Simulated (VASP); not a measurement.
# Al14GaO24 (a cell with a defect) in VASP: a series of runs

The runs below take Al14GaO24 (a cell with a defect) through relaxation of the atoms, with PBE.

All numbers are computed with VASP 6.6.1; they aren't measurements. Logs are shortened: lines on timing, memory, paths and dates and some standing lists are left out, and cuts for length are marked.

**1. The cell of the first run**

The cell holds a defect, 39 atoms: a = 5.181 Å, b = 10.361 Å, c = 10.361 Å, α = 55.29°, β = 55.29°, γ = 55.29°.

**2. Relaxation of the atoms, PBE**

INCAR

```
SYSTEM = Al14GaO24
ALGO     = Normal         ! electronic algorithm
EDIFF    = 1E-7           ! SCF threshold, eV
EDIFFG   = -0.02          ! ionic threshold
ENCUT    = 520            ! plane-wave cutoff, eV
GGA      = PE             ! functional
GGA_COMPAT= .FALSE.      
IBRION   = 2              ! ionic algorithm
ISIF     = 2              ! what is computed and relaxed
ISMEAR   = -1             ! smearing method
LASPH    = .TRUE.         ! aspherical terms in the spheres
LCHARG   = .FALSE.        ! write CHGCAR
LREAL    = Auto         
LWAVE    = .FALSE.        ! write WAVECAR
NELECT   = 202.0        
NELM     = 120            ! most SCF steps
NELMIN   = 4            
NSW      = 90             ! ionic steps
PREC     = Accurate       ! precision mode
SIGMA    = 0.01           ! smearing width, eV
```

KPOINTS

```
k-points
0
G
  1 1 1
  0 0 0
```

POSCAR

```
Al14GaO24
1.0
    2.4039417600      1.3879164200      4.3742070900
   -4.8078835200      2.7758328500      8.7484141900
    0.0000000000     -5.5516656900      8.7484141900
Ga Al O
1 14 24
Direct
    0.6478877100      0.3239438500      0.3239438500
    0.1478877100      0.0739438500      0.0739438500
    0.3521122900      0.1760561500      0.1760561500
    0.6478877100      0.3239438500      0.8239438500
    0.8521122900      0.4260561500      0.9260561500
    0.1478877100      0.0739438500      0.5739438500
    0.3521122900      0.1760561500      0.6760561500
    0.6478877100      0.8239438500      0.3239438500
    0.8521122900      0.9260561500      0.4260561500
    0.1478877100      0.5739438500      0.0739438500
    0.3521122900      0.6760561500      0.1760561500
    0.6478877100      0.8239438500      0.8239438500
    0.8521122900      0.9260561500      0.9260561500
    0.1478877100      0.5739438500      0.5739438500
    0.3521122900      0.6760561500      0.6760561500
    0.4438508600      0.0280745700      0.3750000000
    0.9438508600      0.1250000000      0.2780745700
    0.0561491400      0.3750000000      0.2219254300
    0.7500000000      0.2219254300      0.0280745700
    0.2500000000      0.2780745700      0.4719254300
    0.5561491400      0.4719254300      0.1250000000
    0.4438508600      0.0280745700      0.8750000000
    0.9438508600      0.1250000000      0.7780745700
    0.0561491400      0.3750000000      0.7219254300
    0.7500000000      0.2219254300      0.5280745700
    0.2500000000      0.2780745700      0.9719254300
    0.5561491400      0.4719254300      0.6250000000
    0.4438508600      0.5280745700      0.3750000000
    0.9438508600      0.6250000000      0.2780745700
    0.0561491400      0.8750000000      0.2219254300
    0.7500000000      0.7219254300      0.0280745700
    0.2500000000      0.7780745700      0.4719254300
    0.5561491400      0.9719254300      0.1250000000
    0.4438508600      0.5280745700      0.8750000000
    0.9438508600      0.6250000000      0.7780745700
    0.0561491400      0.8750000000      0.7219254300
    0.7500000000      0.7219254300      0.5280745700
    0.2500000000      0.7780745700      0.9719254300
    0.5561491400      0.9719254300      0.6250000000
```

Potentials or basis: VASP PAW PBE potentials, release 64 (Ga_d, Al, O).

Run with:

```sh
$ cat potpaw_PBE.64/Ga_d/POTCAR potpaw_PBE.64/Al/POTCAR potpaw_PBE.64/O/POTCAR > POTCAR
$ mpirun -np 1 vasp_gam > vasp.out
```

OUTCAR:

```text
SYSTEM = Al14GaO24
   EDIFF = 1E-7
   EDIFFG = -0.02
   ENCUT = 520
   GGA = PE
   IBRION = 2
   ISIF = 2
   ISMEAR = -1
   LASPH = .TRUE.
   LREAL = Auto
   NELECT = 202.0
   NELM = 120
   NELMIN = 4
   NSW = 90
   PREC = Accurate

 ion  position               nearest neighbor table
   1  0.648  0.324  0.324-  17 1.87  21 1.87  20 1.87  18 1.99  25 1.99  28 1.99   3 2.82   7 2.82
                            11 2.82
   2  0.148  0.074  0.074-  22 1.87  30 1.87  19 1.87  33 1.99  26 1.99  17 1.99   3 2.68  13 2.82
                             9 2.82   5 2.82   7 3.25  11 3.25   3 3.25
   3  0.352  0.176  0.176-  18 1.87  16 1.87  19 1.87  17 1.99  26 1.99  33 1.99   2 2.68   1 2.82
                             4 2.82   8 2.82   6 3.25  10 3.25   2 3.25
   4  0.648  0.324  0.824-  23 1.87  27 1.87  26 1.87  24 1.99  19 1.99  34 1.99   5 2.68   7 2.82
                             3 2.82  15 2.82  13 3.25   5 3.25
   5  0.852  0.426  0.926-  21 1.87  35 1.87  26 1.87  34 1.99  19 1.99  24 1.99   4 2.68  10 2.82
                            14 2.82   2 2.82  12 3.25   4 3.25
   6  0.148  0.074  0.574-  16 1.87  36 1.87  25 1.87  39 1.99  20 1.99  23 1.99   7 2.68   9 2.82
                            13 2.82   3 3.25  15 3.25   7 3.25
   7  0.352  0.176  0.676-  24 1.87  22 1.87  25 1.87  23 1.99  20 1.99  39 1.99   6 2.68   4 2.82
                             1 2.82  12 2.82   2 3.25  14 3.25   6 3.25
   8  0.648  0.824  0.324-  29 1.87  33 1.87  32 1.87  30 1.99  37 1.99  16 1.99   9 2.68  11 2.82
                            15 2.82   3 2.82  13 3.25   9 3.25
   9  0.852  0.926  0.426-  39 1.87  17 1.87  32 1.87  16 1.99  37 1.99  30 1.99   8 2.68   6 2.82
[... 23 lines left out ...]
  26  0.250  0.278  0.972-   4 1.87   5 1.87   2 1.99   3 1.99
  27  0.556  0.472  0.625-   4 1.87  14 1.99  15 1.99
  28  0.444  0.528  0.375-  14 1.87  11 1.87   1 1.99
  29  0.944  0.625  0.278-   8 1.87  11 1.99  10 1.99
  30  0.056  0.875  0.222-  11 1.87   2 1.87   8 1.99   9 1.99
  31  0.750  0.722  0.028-  11 1.87  10 1.87  13 1.99  12 1.99
  32  0.250  0.778  0.472-   8 1.87   9 1.87  14 1.99  15 1.99
  33  0.556  0.972  0.125-  13 1.87   8 1.87   2 1.99   3 1.99
  34  0.444  0.528  0.875-  10 1.87  15 1.87   5 1.99   4 1.99
  35  0.944  0.625  0.778-  12 1.87   5 1.87  15 1.99  14 1.99
  36  0.056  0.875  0.722-  15 1.87   6 1.87  12 1.99  13 1.99
  37  0.750  0.722  0.528-  15 1.87  14 1.87   9 1.99   8 1.99
  38  0.250  0.778  0.972-  12 1.87  13 1.87  10 1.99  11 1.99
  39  0.556  0.972  0.625-   9 1.87  12 1.87   6 1.99   7 1.99

  LATTYP: Found a base centered monoclinic cell.
 ALAT       =    14.1357249055
 B/A-ratio  =     0.6802457681
 C/A-ratio  =     0.3664920511
 COS(beta)  =    -0.1016821385

  Lattice vectors:

 A1 = (   7.2118252800,  -1.3879164300,  -4.3742071000)
 A2 = (   2.4039417600,   6.9395821100,  -4.3742071000)
 A3 = (   2.4039417600,   1.3879164200,   4.3742070900)

Analysis of symmetry for initial positions (statically):
=====================================================================
 Subroutine PRICEL returns:
 Original cell was already a primitive cell.

 Routine SETGRP: Setting up the symmetry group for a
 base centered monoclinic supercell.

 Subroutine GETGRP returns: Found  1 space group operations
 (whereof  1 operations were pure point group operations)
 out of a pool of  4 trial point group operations.

The static configuration has the point symmetry C_1 .

Analysis of symmetry for dynamics (positions and initial velocities):
=====================================================================
 Subroutine PRICEL returns:
 Original cell was already a primitive cell.

 Routine SETGRP: Setting up the symmetry group for a
 base centered monoclinic supercell.

 Subroutine GETGRP returns: Found  1 space group operations
 (whereof  1 operations were pure point group operations)
 out of a pool of  4 trial point group operations.

The dynamic configuration has the point symmetry C_1 .

 Subroutine INISYM returns: Found  1 space group operations
 (whereof  1 operations are pure point group operations),
 and found     1 'primitive' translations

----------------------------------------------------------------------------------------

                                     Primitive cell

  volume of cell :     350.2659

  direct lattice vectors                    reciprocal lattice vectors
     2.403941760  1.387916420  4.374207090     0.207991728  0.120084080  0.076204287
[... 107 lines left out ...]
  Shift w.r.t. Gamma in fractional coordinates (k-lattice)
     0.000000000  0.000000000  0.000000000

 Subroutine IBZKPT returns following result:
 ===========================================

 Found      1 irreducible k-points:

 Following reciprocal coordinates:
            Coordinates               Weight
  0.000000  0.000000  0.000000      1.000000
   k-points           NKPTS =      1   k-points in BZ     NKDIM =      1   number of bands    NBANDS=    121
   number of dos      NEDOS =    301   number of ions     NIONS =     39
   total plane-waves  NPLWV = 256000
   dimension x,y,z NGX =    40 NGY =   80 NGZ =   80
   dimension x,y,z NGXF=    80 NGYF=  160 NGZF=  160
   ions per type =               1  14  24
   NGX,Y,Z   is equivalent  to a cutoff of  12.84, 12.84, 12.84 a.u.
   NGXF,Y,Z  is equivalent  to a cutoff of  25.67, 25.67, 25.67 a.u.
 SYSTEM =  Al14GaO24
   PREC   = accura    normal or accurate (medium, high low for compatibility)
   ISTART =      0    job   : 0-new  1-cont  2-samecut
   ICHARG =      2    charge: 1-file 2-atom 10-const
   ISPIN  =      1    spin polarized calculation?
   LNONCOLLINEAR =      F non collinear calculations
   LSORBIT =      F    spin-orbit coupling
   LASPH  =      T    aspherical Exc in radial PAW
   ENCUT  =  520.0 eV  38.22 Ry    6.18 a.u.   9.63 19.27 19.27*2*pi/ulx,y,z
   NELM   =    120;   NELMIN=  4; NELMDL= -5     # of ELM steps
   EDIFF  = 0.1E-06   stopping-criterion for ELM
   LREAL  =      T    real-space projection
   EDIFFG = -.2E-01   stopping-criterion for IOM
   NSW    =     90    number of steps for IOM
   IBRION =      2    ionic relax: 0-MD 1-quasi-New 2-CG
   NFREE  =      1    steps in history (QN), initial steepest desc. (CG)
   ISIF   =      2    stress and relaxation
   ISYM   =      2    0-nonsym 1-usesym 2-fastsym
   POTIM  = 0.5000    time-step for ionic-motion
   TEBEG  =    0.0;   TEEND  =   0.0 temperature during run
   PSTRESS=    0.0 pullay stress
   NELECT =     202.0000    total number of electrons
   NUPDOWN=      -1.0000    fix difference up-down
   EMIN   =  10.00;   EMAX   =-10.00  energy-range for DOS
   EFERMI =   0.00;   METHOD = LEGACY
   ISMEAR =    -1;   SIGMA  =   0.01  broadening in eV -4-tet -1-fermi 0-gaus
   EFERMI_NEDOS =   21; number of points for ismear=-14 and -15
   IALGO  =     38    algorithm
   IMIX   =      4    mixing-type and parameters
     AMIX     =   0.40;   BMIX     =  1.00
     AMIX_MAG =   1.60;   BMIX_MAG =  1.00
  volume/ion in A,a.u.               =       8.98        60.61
  Fermi-wavevector in a.u.,A,eV,Ry     =   1.362676  2.575085 25.264474  1.856886
  Thomas-Fermi vector in A             =   2.489145
   LORBIT       =      0    0 simple, 1 ext, 2 COOP (PROOUT), +10 PAW based schemes
   GGA     = PE    functional components
   LHFCALC =     F    Hartree Fock is set to
   AEXX    =    0.0000 exact exchange contribution
   IVDW    =     0    specifies the selected vdW correction
   LEPSILON=     F    determine dielectric tensor
   LRPA    =     F    only Hartree local field effects (RPA)
 conjugate gradient relaxation of ions
 non-spin polarized calculation
  energy-cutoff  :      520.00
  volume of cell :      350.27
 maximum number of plane-waves:      4692
 NGX is ok and might be reduce to    40
   NGX = 19   NGY = 39   NGZ = 39

--------------------------------------- Ionic step        1  -------------------------------------------

 number of electron     202.0000034 magnetization

 Free energy of the ion-electron system (eV)
  ---------------------------------------------------
  ext. energy  EPLUGINS =         0.00000000
  ---------------------------------------------------
  free energy    TOTEN  =      -256.33938924 eV

  energy without entropy =     -256.33938924  energy(sigma->0) =     -256.33938924

------------------------ aborting loop because EDIFF is reached ----------------------------------------

  FORCE on cell =-STRESS in cart. coord.  units (eV):
  Direction    XX          YY          ZZ          XY          YZ          ZX
  --------------------------------------------------------------------------------------
  -------------------------------------------------------------------------------------
  Total       36.5849438     40.5691696     38.5552028     -4.4385637      1.0013189      1.7775002
  in kB      167.3459230    185.5704676    176.3582318    -20.3027657      4.5802076      8.1305963
  external PRESSURE =     176.4248741 kB  Pullay stress =       0.0000000 kB
[... 200 lines left out ...]
  FREE ENERGIE OF THE ION-ELECTRON SYSTEM (eV)
  ---------------------------------------------------
  free  energy   TOTEN  =      -259.5334028154 eV

  energy  without entropy=     -259.5334028154  energy(sigma->0) =     -259.53340282

[... ionic steps 4 to 17 ...]

--------------------------------------- Ionic step       18  -------------------------------------------

 number of electron     202.0000003 magnetization

------------------------ aborting loop because EDIFF is reached ----------------------------------------
[... 141 lines left out ...]
--------------------------------------- Ionic step       20  -------------------------------------------

 number of electron     202.0000002 magnetization

 Free energy of the ion-electron system (eV)
  ---------------------------------------------------
  ext. energy  EPLUGINS =         0.00000000
  ---------------------------------------------------
  free energy    TOTEN  =      -260.41216426 eV

  energy without entropy =     -260.41216426  energy(sigma->0) =     -260.41216426

 E-fermi :   6.4493     XC(G=0): -11.5108

 val. band max:        6.1305595682   @ k =   0.0000   0.0000   0.0000
 cond. band min:      11.0515416068   @ k =   0.0000   0.0000   0.0000
 fundamental gap:      4.9209820386
 Fermi energy:         6.4493426533

 k-point     1 :       0.0000    0.0000    0.0000
  band No.  band energies     occupation
      1     -13.8763      2.00000
      2     -12.9461      2.00000
      3     -12.8209      2.00000
      4     -12.7551      2.00000
      5     -12.6119      2.00000
      6     -12.2288      2.00000
[... 105 lines left out ...]
    112      14.8959      0.00000
    113      15.0438      0.00000
 [bands above 113 left out]

------------------------ aborting loop because EDIFF is reached ----------------------------------------

  FORCE on cell =-STRESS in cart. coord.  units (eV):
  Direction    XX          YY          ZZ          XY          YZ          ZX
  --------------------------------------------------------------------------------------
  -------------------------------------------------------------------------------------
  Total       41.4057471     45.6643693     44.9302150     -5.7985562      0.8194777     -2.2001066
  in kB      189.3971191    208.8768011    205.5186507    -26.5236090      3.7484341    -10.0636717
  external PRESSURE =     201.2641903 kB  Pullay stress =       0.0000000 kB
[... 54 lines left out ...]
  FREE ENERGIE OF THE ION-ELECTRON SYSTEM (eV)
  ---------------------------------------------------
  free  energy   TOTEN  =      -260.4121642599 eV

  energy  without entropy=     -260.4121642599  energy(sigma->0) =     -260.41216426

 reached required accuracy - stopping structural energy minimisation
```

It took 53 min on 1 thread of Intel Xeon 8259CL, shared host; peak memory 0.61 GiB.

Results:

* Free energy: -260.4122 eV
* Energy gained by relaxing: 104.4 meV/atom
* Ionic steps: 20
* Largest force after relaxing: 0.018 eV/Å

Forces on the atoms (eV/Å):
```
Ga   0.004  0.011 -0.007
Al  -0.005 -0.001 -0.006
Al  -0.006 -0.003  0.007
Al  -0.006 -0.002  0.001
Al   0.003  0.003  0.008
Al  -0.004  0.007 -0.001
Al   0.007 -0.005  0.014
Al  -0.002  0.000 -0.003
Al  -0.006  0.007 -0.001
Al   0.000 -0.001 -0.004
Al   0.007  0.010  0.002
Al   0.012 -0.004  0.008
Al   0.005 -0.011  0.013
Al   0.004  0.003 -0.004
Al   0.000 -0.007 -0.005
O    0.005 -0.007  0.002
O   -0.003 -0.011 -0.002
O    0.000 -0.003 -0.014
O    0.008  0.000 -0.011
O   -0.004  0.001  0.007
O    0.001  0.006 -0.003
O   -0.002  0.004  0.002
O    0.012  0.003 -0.001
O    0.001 -0.002  0.004
O   -0.005 -0.005  0.000
O   -0.001 -0.002 -0.007
O   -0.012 -0.004 -0.008
O    0.003 -0.008  0.002
O    0.000  0.005 -0.005
O   -0.009 -0.002  0.000
O    0.003 -0.004  0.006
O   -0.003 -0.001 -0.006
O    0.000 -0.001  0.003
O    0.002  0.001 -0.002
O   -0.005  0.007 -0.005
O    0.005  0.010  0.001
O    0.000  0.004  0.001
O   -0.009 -0.002  0.007
O    0.000  0.005  0.006
```

Step by step:
| step | energy change (eV) | largest force (eV/Å) | pressure (GPa) |
| --- | --- | --- | --- |
| 1 | 0.0000 | 4.5763 | 17.64 |
| 2 | -0.6866 | 6.3228 | 23.74 |
| 3 | -3.1940 | 1.5405 | 18.97 |
| 4 | -3.8107 | 0.8713 | 19.57 |
| 5 | -3.8421 | 0.8005 | 19.86 |
| 6 | -4.0066 | 0.5135 | 20.06 |
| 7 | -4.0073 | 0.4650 | 20.04 |
| 8 | -4.0463 | 0.3039 | 20.16 |
| 9 | -4.0465 | 0.2587 | 20.15 |
| 10 | -4.0608 | 0.1670 | 20.15 |
| 11 | -4.0608 | 0.1690 | 20.15 |
| 12 | -4.0675 | 0.0985 | 20.15 |
| 13 | -4.0676 | 0.1010 | 20.15 |
| 14 | -4.0706 | 0.0661 | 20.14 |
| 15 | -4.0706 | 0.0679 | 20.14 |
| 16 | -4.0719 | 0.0516 | 20.13 |
| 17 | -4.0719 | 0.0568 | 20.12 |
| 18 | -4.0725 | 0.0382 | 20.12 |
| 19 | -4.0725 | 0.0407 | 20.12 |
| 20 | -4.0728 | 0.0179 | 20.13 |

Final structure:
```
Ga Al O
1.0
     2.40394    1.38792    4.37421
    -4.80788    2.77583    8.74841
     0.00000   -5.55167    8.74841
Ga Al O
1 14 24
Direct
  0.65119 0.33023 0.33781
  0.14861 0.07463 0.07364
  0.35868 0.17087 0.17453
  0.64290 0.33033 0.81468
  0.84324 0.43065 0.92390
  0.14383 0.09386 0.56306
  0.34932 0.17447 0.67468
  0.65306 0.81836 0.32509
  0.85161 0.92532 0.42622
  0.12653 0.55926 0.09990
  0.34036 0.67854 0.17400
  0.65215 0.82530 0.82115
  0.86156 0.92301 0.92302
  0.18049 0.56727 0.56719
  0.35485 0.67262 0.68076
  0.44811 0.02196 0.37760
  0.96120 0.11992 0.27083
  0.07958 0.36022 0.21536
  0.75270 0.21364 0.03372
  0.26970 0.26895 0.47689
  0.55195 0.48147 0.11554
  0.44510 0.02345 0.87955
  0.94037 0.12852 0.77720
  0.05113 0.37187 0.72708
  0.74657 0.19472 0.55091
  0.24996 0.28309 0.96066
  0.52411 0.48536 0.63498
  0.41232 0.54090 0.37057
  0.94656 0.64794 0.25516
  0.05659 0.87617 0.22432
  0.75062 0.71474 0.03382
  0.24879 0.78817 0.46495
  0.56273 0.97680 0.11740
  0.43589 0.52412 0.88531
  0.93080 0.63116 0.77709
  0.05750 0.86921 0.72774
  0.75464 0.71492 0.53499
  0.25482 0.79578 0.95791
  0.55777 0.96615 0.62473
```

Levels at points of the mesh, in eV from the Fermi level:
| k point | band 97 | band 98 | band 99 | band 100 | band 101 | band 102 | band 103 | band 104 | band 105 | band 106 |
| --- | --- | --- | --- | --- | --- | --- | --- | --- | --- | --- |
| (0.00, 0.00, 0.00) | -0.84 | -0.81 | -0.66 | -0.48 | -0.32 | 4.60 | 6.70 | 7.75 | 7.86 | 7.95 |

Caveat: the k points lie up to 1.22 Å⁻¹ apart, too coarse for converged energies, forces and pressures; the cell carries a net charge on a neutralising background, which shifts energy and pressure; the cell is charged against a uniform background, so pressure and absolute levels hang on convention.

(Continued in part 2 of 2.)
